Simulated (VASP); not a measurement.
# TaRu (P4/mmm) in VASP: a series of runs

The runs below take TaRu through single point, with PBEsol.

Program: VASP 6.6.1. These are calculated values, not measurements. Logs are shortened: lines on timing, memory, paths and dates and some standing lists are left out, and cuts for length are marked.

### 1 The cell of the first run

The structure is tetragonal, space group P4/mmm (No. 123). The conventional cell has a = 2.809 Å, b = 2.809 Å, c = 3.118 Å, α = 90.00°, β = 90.00°, γ = 90.00°. Within 3.3 Å of Ta (site symmetry 4/mmm) lie 8 Ru at 2.52 Å and 6 Ta at 2.81 to 3.12 Å. Ru (site symmetry 4/mmm) has 8 Ta at 2.52 Å and 6 Ru at 2.81 to 3.12 Å within 3.3 Å.

### 2 Single point, PBEsol (strain -0.080 along x and y, -0.080 along z)

File INCAR:

```
SYSTEM = TaRu
PREC = Accurate
ENCUT = 520
EDIFF = 1E-6
ISMEAR = 0
SIGMA = 0.15
LREAL = .False.
LASPH = .True.
NELM = 100
ALGO = Fast
ISIF = 2
LWAVE = .False.
LCHARG = .False.
GGA = PS
NBANDS = 20
```

File KPOINTS:

```
regular mesh
0
Gamma
  16 16 14
  0 0 0
```

File POSCAR:

```
TaRu
1.0
    2.8087600000      0.0000000000      0.0000000000
    0.0000000000      2.8087600000      0.0000000000
    0.0000000000      0.0000000000      3.1178800000
Ta Ru
1 1
Direct
    0.5000000000      0.5000000000      0.5000000000
    0.0000000000      0.0000000000      0.0000000000
```

Potentials or basis: VASP PAW PBE potentials, release 64 (Ta_pv, Ru_pv).

The run is started by

```sh
$ cat potpaw_PBE.64/Ta_pv/POTCAR potpaw_PBE.64/Ru_pv/POTCAR > POTCAR
$ mpirun -np 1 vasp_std > vasp.out
```

OUTCAR:

```text
SYSTEM = TaRu
   PREC = Accurate
   ENCUT = 520
   EDIFF = 1E-6
   ISMEAR = 0
   LREAL = .False.
   LASPH = .True.
   NELM = 100
   ISIF = 2
   GGA = PS

 ion  position               nearest neighbor table
   1  0.500  0.500  0.500-   2 2.52   2 2.52   2 2.52   2 2.52   2 2.52   2 2.52   2 2.52   2 2.52

   2  0.000  0.000  0.000-   1 2.52   1 2.52   1 2.52   1 2.52   1 2.52   1 2.52   1 2.52   1 2.52

  LATTYP: Found a simple tetragonal cell.
 ALAT       =     2.8087600000
 C/A-ratio  =     1.1100556829

  Lattice vectors:

 A1 = (   2.8087600000,   0.0000000000,   0.0000000000)
 A2 = (   0.0000000000,   2.8087600000,   0.0000000000)
 A3 = (   0.0000000000,   0.0000000000,   3.1178800000)

Analysis of symmetry for initial positions (statically):
=====================================================================
 Subroutine PRICEL returns:
 Original cell was already a primitive cell.

 Routine SETGRP: Setting up the symmetry group for a
 simple tetragonal supercell.

 Subroutine GETGRP returns: Found 16 space group operations
 (whereof 16 operations were pure point group operations)
 out of a pool of 16 trial point group operations.

The static configuration has the point symmetry D_4h.

Analysis of symmetry for dynamics (positions and initial velocities):
=====================================================================
 Subroutine PRICEL returns:
 Original cell was already a primitive cell.

 Routine SETGRP: Setting up the symmetry group for a
 simple tetragonal supercell.

 Subroutine GETGRP returns: Found 16 space group operations
 (whereof 16 operations were pure point group operations)
 out of a pool of 16 trial point group operations.

The dynamic configuration has the point symmetry D_4h.

 Subroutine INISYM returns: Found 16 space group operations
 (whereof 16 operations are pure point group operations),
 and found     1 'primitive' translations

----------------------------------------------------------------------------------------

                                     Primitive cell

  volume of cell :      24.5974

  direct lattice vectors                    reciprocal lattice vectors
     2.808760000  0.000000000  0.000000000     0.356028995  0.000000000  0.000000000
     0.000000000  2.808760000  0.000000000     0.000000000  0.356028995  0.000000000
     0.000000000  0.000000000  3.117880000     0.000000000  0.000000000  0.320730753

  length of vectors
     2.808760000  2.808760000  3.117880000     0.356028995  0.356028995  0.320730753

  position of ions in fractional coordinates (direct lattice)
[... 74 lines left out ...]
   LNONCOLLINEAR =      F non collinear calculations
   LSORBIT =      F    spin-orbit coupling
   LASPH  =      T    aspherical Exc in radial PAW
   ENCUT  =  520.0 eV  38.22 Ry    6.18 a.u.   5.22  5.22  5.80*2*pi/ulx,y,z
   NELM   =    100;   NELMIN=  2; NELMDL= -5     # of ELM steps
   EDIFF  = 0.1E-05   stopping-criterion for ELM
   LREAL  =      F    real-space projection
   EDIFFG = 0.1E-04   stopping-criterion for IOM
   NSW    =      0    number of steps for IOM
   IBRION =     -1    ionic relax: 0-MD 1-quasi-New 2-CG
   NFREE  =      0    steps in history (QN), initial steepest desc. (CG)
   ISIF   =      2    stress and relaxation
   ISYM   =      2    0-nonsym 1-usesym 2-fastsym
   POTIM  = 0.5000    time-step for ionic-motion
   TEBEG  =    0.0;   TEEND  =   0.0 temperature during run
   PSTRESS=    0.0 pullay stress
   NELECT =      25.0000    total number of electrons
   NUPDOWN=      -1.0000    fix difference up-down
   EMIN   =  10.00;   EMAX   =-10.00  energy-range for DOS
   EFERMI =   0.00;   METHOD = LEGACY
   ISMEAR =     0;   SIGMA  =   0.15  broadening in eV -4-tet -1-fermi 0-gaus
   EFERMI_NEDOS =   21; number of points for ismear=-14 and -15
   IALGO  =     68    algorithm
   IMIX   =      4    mixing-type and parameters
     AMIX     =   0.40;   BMIX     =  1.00
     AMIX_MAG =   1.60;   BMIX_MAG =  1.00
  volume/ion in A,a.u.               =      12.30        83.00
  Fermi-wavevector in a.u.,A,eV,Ry     =   1.645983  3.110456 36.861710  2.709259
  Thomas-Fermi vector in A             =   2.735688
   LORBIT       =      0    0 simple, 1 ext, 2 COOP (PROOUT), +10 PAW based schemes
   GGA     = PS    functional components
   LHFCALC =     F    Hartree Fock is set to
   AEXX    =    0.0000 exact exchange contribution
   IVDW    =     0    specifies the selected vdW correction
   LEPSILON=     F    determine dielectric tensor
   LRPA    =     F    only Hartree local field effects (RPA)
 non-spin polarized calculation
 RMM-DIIS sequential band-by-band and
 Gauss-broadening in eV      SIGMA  =   0.15
  energy-cutoff  :      520.00
  volume of cell :       24.60
 maximum number of plane-waves:       684
 NGX is ok and might be reduce to    24
   NGX = 11   NGY = 11   NGZ = 11

 number of electron      25.0000000 magnetization

 Free energy of the ion-electron system (eV)
  ---------------------------------------------------
  ext. energy  EPLUGINS =         0.00000000
  ---------------------------------------------------
  free energy    TOTEN  =       -21.61327708 eV

  energy without entropy =      -21.59678943  energy(sigma->0) =      -21.60503325

 E-fermi :  12.7932     XC(G=0): -14.8602

 val. band max:       12.7846154667   @ k =   0.1250   0.0000   0.1429
 cond. band min:      12.7941859307   @ k =   0.1875   0.1250   0.4286
 fundamental gap:      0.0095704640
 Fermi energy:        12.7932220718

 k-point     1 :       0.0000    0.0000    0.0000
  band No.  band energies     occupation
      1     -30.7137      2.00000
      2     -30.4996      2.00000
      3     -30.4996      2.00000
      4     -21.6042      2.00000
      5     -21.3392      2.00000
      6     -21.3392      2.00000
[... 541 lines left out ...]
     19      23.0861      0.00000
     20      28.5755      0.00000

 [... further k-points ...]
[... 5 lines left out ...]
  --------------------------------------------------------------------------------------
  -------------------------------------------------------------------------------------
  Total       15.9173445     15.9173445     15.8362978      0.0000000      0.0000000     -0.0000000
  in kB     1036.7941523   1036.7941523   1031.5150864      0.0000000      0.0000000     -0.0000000
  external PRESSURE =    1035.0344637 kB  Pullay stress =       0.0000000 kB

 VOLUME and BASIS-vectors are now :
 -----------------------------------------------------------------------------
  energy-cutoff  :      520.00
  volume of cell :       24.60
      direct lattice vectors                 reciprocal lattice vectors
     2.808760000  0.000000000  0.000000000     0.356028995  0.000000000  0.000000000
     0.000000000  2.808760000  0.000000000     0.000000000  0.356028995  0.000000000
     0.000000000  0.000000000  3.117880000     0.000000000  0.000000000  0.320730753

 POSITION                                       TOTAL-FORCE (eV/Angst)
 -----------------------------------------------------------------------------------
      1.40438      1.40438      1.55894         0.000000      0.000000      0.000000
      0.00000      0.00000      0.00000         0.000000      0.000000      0.000000
 -----------------------------------------------------------------------------------
    total drift:                                0.000000      0.000000     -0.000000

  FREE ENERGIE OF THE ION-ELECTRON SYSTEM (eV)
  ---------------------------------------------------
  free  energy   TOTEN  =       -21.6132770761 eV

  energy  without entropy=      -21.5967894252  energy(sigma->0) =      -21.60503325
```

Wall time 3.3 min (1 thread of Intel Xeon 8259CL, shared host); peak memory 0.29 GiB.

Results:

```
Free energy            : -21.6133 eV
Pressure               : 103.5 GPa
Band gap on the k mesh : zero (an odd number of electrons rules out a gap without spin polarisation)
```

Levels at points of the mesh, in eV from the Fermi level:
| k point | band 8 | band 9 | band 10 | band 11 | band 12 | band 13 | band 14 | band 15 | band 16 | band 17 |
| --- | --- | --- | --- | --- | --- | --- | --- | --- | --- | --- |
| (0.00, 0.00, 0.00) | -8.28 | -7.95 | -3.31 | -3.31 | -2.06 | 0.42 | 2.35 | 5.93 | 6.14 | 6.14 |
| (0.50, 0.00, 0.00) | -5.35 | -4.77 | -3.38 | -3.36 | -2.66 | -1.67 | -1.09 | 0.31 | 2.86 | 2.96 |
| (0.50, 0.50, 0.00) | -8.00 | -6.38 | -6.38 | 0.56 | 1.74 | 2.57 | 2.57 | 4.01 | 6.60 | 6.60 |
| (0.00, 0.00, 0.50) | -5.64 | -5.59 | -3.92 | -2.37 | -2.37 | -1.08 | 0.58 | 0.84 | 0.84 | 3.87 |
| (0.50, 0.00, 0.50) | -7.67 | -4.89 | -4.88 | -1.13 | 0.96 | 1.31 | 1.45 | 1.65 | 5.75 | 6.03 |
| (0.50, 0.50, 0.50) | -4.34 | -4.14 | -4.14 | -3.31 | -3.31 | -0.41 | 0.63 | 5.04 | 7.06 | 10.09 |

Caveat: the cell differs from its parent crystal (strain -0.080 along x and y, -0.080 along z); the cell stands under pressure; the PAW data sets were made with another functional, which shifts forces and pressure a little; spin-orbit coupling is left out, which moves the levels of the heavy elements.

### 3 Single point, PBEsol (strain -0.080 along x and y, -0.040 along z)

File INCAR:

```
SYSTEM = TaRu
  ALGO = Fast
  EDIFF = 1E-6
  ENCUT = 520
  GGA = PS
  ISIF = 2
  ISMEAR = 0
  LASPH = .True.
  LCHARG = .True.
  LELF = .True.
  LREAL = .False.
  LVHAR = .True.
  LWAVE = .False.
  NBANDS = 20
  NELM = 60
  PREC = Accurate
  SIGMA = 0.15
```

File KPOINTS:

```
k-points
0
Gamma
  16 16 14
  0 0 0
```

POSCAR: that of step 2 with these lines changed.

```diff
@@ -4,3 +4,3 @@
     0.0000000000      2.8087600000      0.0000000000
-    0.0000000000      0.0000000000      3.1178800000
+    0.0000000000      0.0000000000      3.2534400000
 Ta Ru
```

Potentials or basis: VASP PAW PBE potentials, release 64 (Ta_pv, Ru_pv).

The run is started by

```sh
$ cat potpaw_PBE.64/Ta_pv/POTCAR potpaw_PBE.64/Ru_pv/POTCAR > POTCAR
$ mpirun -np 1 vasp_std > vasp.out
```

Wall time 3.7 min (1 thread of Intel Xeon 8259CL, shared host); peak memory 0.3 GiB.

Results (log left out):

```yaml
Free_energy: -22.1975 eV
Pressure: 77.3 GPa
Band_gap_on_the_k_mesh: zero (an odd number of electrons rules out a gap without spin polarisation)
```

Stress tensor (GPa, compression positive):
```
79.80  0.00  0.00
 0.00 79.80  0.00
 0.00  0.00 72.42
```

Levels at points of the mesh, in eV from the Fermi level:
| k point | band 8 | band 9 | band 10 | band 11 | band 12 | band 13 | band 14 | band 15 | band 16 | band 17 |
| --- | --- | --- | --- | --- | --- | --- | --- | --- | --- | --- |
| (0.00, 0.00, 0.00) | -7.66 | -7.21 | -2.95 | -2.95 | -1.37 | 0.18 | 2.57 | 5.86 | 6.08 | 6.08 |
| (0.50, 0.00, 0.00) | -4.86 | -4.32 | -3.23 | -2.84 | -2.24 | -1.35 | -1.21 | 0.66 | 3.09 | 3.14 |
| (0.50, 0.50, 0.00) | -7.48 | -6.10 | -6.10 | 0.97 | 2.16 | 2.79 | 2.79 | 4.54 | 6.39 | 6.39 |
| (0.00, 0.00, 0.50) | -5.44 | -5.16 | -3.58 | -1.90 | -1.90 | -0.60 | 0.13 | 1.33 | 1.33 | 3.33 |
| (0.50, 0.00, 0.50) | -7.07 | -4.14 | -4.12 | -1.38 | 0.94 | 1.32 | 1.35 | 1.55 | 5.66 | 5.74 |
| (0.50, 0.50, 0.50) | -4.22 | -3.80 | -3.80 | -2.91 | -2.91 | -0.42 | 1.01 | 4.48 | 7.27 | 10.06 |

Caveat: the cell differs from its parent crystal (strain -0.080 along x and y, -0.040 along z); the stress differs along the axes, from 72 to 80 GPa; the PAW data sets were made with another functional, which shifts forces and pressure a little; spin-orbit coupling is left out, which moves the levels of the heavy elements.

### 4 Single point, PBEsol (strain -0.080 along x and y, +0.000 along z)

File INCAR:

```
ALGO     = Fast           # electronic algorithm
EDIFF    = 1E-6           # SCF threshold, eV
ENCUT    = 520            # plane-wave cutoff, eV
GGA      = PS             # functional
ISIF     = 2              # what is computed and relaxed
ISMEAR   = 0              # smearing method
LASPH    = T              # aspherical terms in the spheres
LCHARG   = F              # write CHGCAR
LREAL    = F              # projectors in reciprocal space
LWAVE    = F              # write WAVECAR
NBANDS   = 20             # bands
NELM     = 100            # most SCF steps
PREC     = Accurate       # precision mode
SIGMA    = 0.15           # smearing width, eV
```

File KPOINTS:

```
k-points
0
Gamma
  16 16 14
```

POSCAR: that of step 3 with these lines changed.

```diff
@@ -4,3 +4,3 @@
     0.0000000000      2.8087600000      0.0000000000
-    0.0000000000      0.0000000000      3.2534400000
+    0.0000000000      0.0000000000      3.3890000000
 Ta Ru
```

The run is started by

```sh
$ cat potpaw_PBE.64/Ta_pv/POTCAR potpaw_PBE.64/Ru_pv/POTCAR > POTCAR
$ mpirun -np 1 vasp_std > vasp.out
```

It took 4.6 min on 1 thread of Intel Xeon 8259CL, shared host; peak memory 0.31 GiB.

It converged, with:

| Quantity | Value |
| --- | --- |
| Free energy | -22.5905 eV |
| Pressure | 55.4 GPa |
| Band gap on the k mesh | zero (an odd number of electrons rules out a gap without spin polarisation) |

Stress tensor (GPa, compression positive):
```
60.18  0.00  0.00
 0.00 60.18  0.00
 0.00  0.00 45.93
```

Levels at points of the mesh, in eV from the Fermi level:
| k point | band 8 | band 9 | band 10 | band 11 | band 12 | band 13 | band 14 | band 15 | band 16 | band 17 |
| --- | --- | --- | --- | --- | --- | --- | --- | --- | --- | --- |
| (0.00, 0.00, 0.00) | -7.05 | -6.52 | -2.56 | -2.56 | -0.73 | 0.01 | 2.66 | 5.84 | 6.03 | 6.03 |
| (0.50, 0.00, 0.00) | -4.42 | -3.86 | -3.05 | -2.35 | -1.80 | -1.27 | -1.00 | 1.01 | 3.28 | 3.42 |
| (0.50, 0.50, 0.00) | -6.91 | -5.76 | -5.76 | 1.36 | 2.49 | 3.03 | 3.03 | 4.96 | 6.18 | 6.18 |
| (0.00, 0.00, 0.50) | -5.23 | -4.68 | -3.26 | -1.46 | -1.46 | -0.20 | -0.13 | 1.78 | 1.78 | 2.72 |
| (0.50, 0.00, 0.50) | -6.49 | -3.43 | -3.41 | -1.53 | 0.64 | 1.28 | 1.51 | 1.74 | 5.34 | 5.77 |
| (0.50, 0.50, 0.50) | -4.07 | -3.46 | -3.46 | -2.52 | -2.52 | -0.38 | 1.39 | 4.05 | 7.47 | 10.10 |

Caveat: the cell differs from its parent crystal (strain -0.080 along x and y, +0.000 along z); the stress differs along the axes, from 46 to 60 GPa; the PAW data sets were made with another functional, which shifts forces and pressure a little; spin-orbit coupling is left out, which moves the levels of the heavy elements.

### 5 Single point, PBEsol (strain -0.080 along x and y, +0.040 along z)

File INCAR:

```
SYSTEM = TaRu
  ALGO = Fast
  EDIFF = 1E-7
  ENCUT = 520
  GGA = PS
  ISIF = 2
  ISMEAR = 0
  LASPH = .True.
  LCHARG = .False.
  LREAL = .False.
  LWAVE = .False.
  NBANDS = 20
  NELM = 100
  PREC = Accurate
  SIGMA = 0.15
```

File KPOINTS:

```
k-points
0
Gamma
  16 16 14
  0 0 0
```

POSCAR: that of step 4 with these lines changed.

```diff
@@ -4,3 +4,3 @@
     0.0000000000      2.8087600000      0.0000000000
-    0.0000000000      0.0000000000      3.3890000000
+    0.0000000000      0.0000000000      3.5245600000
 Ta Ru
```

The run is started by

```sh
$ cat potpaw_PBE.64/Ta_pv/POTCAR potpaw_PBE.64/Ru_pv/POTCAR > POTCAR
$ mpirun -np 1 vasp_std > vasp.out
```

It took 5.3 min on 1 thread of Intel Xeon 8259CL, shared host; peak memory 0.31 GiB.

It converged, with:

```
Free energy            : -22.8265 eV
Pressure               : 37.5 GPa
Band gap on the k mesh : zero (an odd number of electrons rules out a gap without spin polarisation)
```

Stress tensor (GPa, compression positive):
```
43.21  0.00  0.00
 0.00 43.21  0.00
 0.00  0.00 25.97
```

Levels at points of the mesh, in eV from the Fermi level:
```
           k point  band 10  band 11  band 12  band 13  band 14  band 15
(0.00, 0.00, 0.00)    -2.19    -2.19    -0.22    -0.17     2.61     5.83
(0.50, 0.00, 0.00)    -2.90    -1.95    -1.45    -1.33    -0.69     1.31
(0.50, 0.50, 0.00)    -5.44     1.67     2.70     3.23     3.23     5.22
(0.00, 0.00, 0.50)    -2.97    -1.10    -1.10    -0.47     0.24     2.15
(0.50, 0.00, 0.50)    -2.78    -1.63     0.38     1.25     1.47     2.05
(0.50, 0.50, 0.50)    -3.18    -2.20    -2.20    -0.36     1.69     3.68
```

Caveat: the cell differs from its parent crystal (strain -0.080 along x and y, +0.040 along z); the stress differs along the axes, from 26 to 43 GPa; the PAW data sets were made with another functional, which shifts forces and pressure a little; spin-orbit coupling is left out, which moves the levels of the heavy elements.

(Part 1 of 2 ends here.)
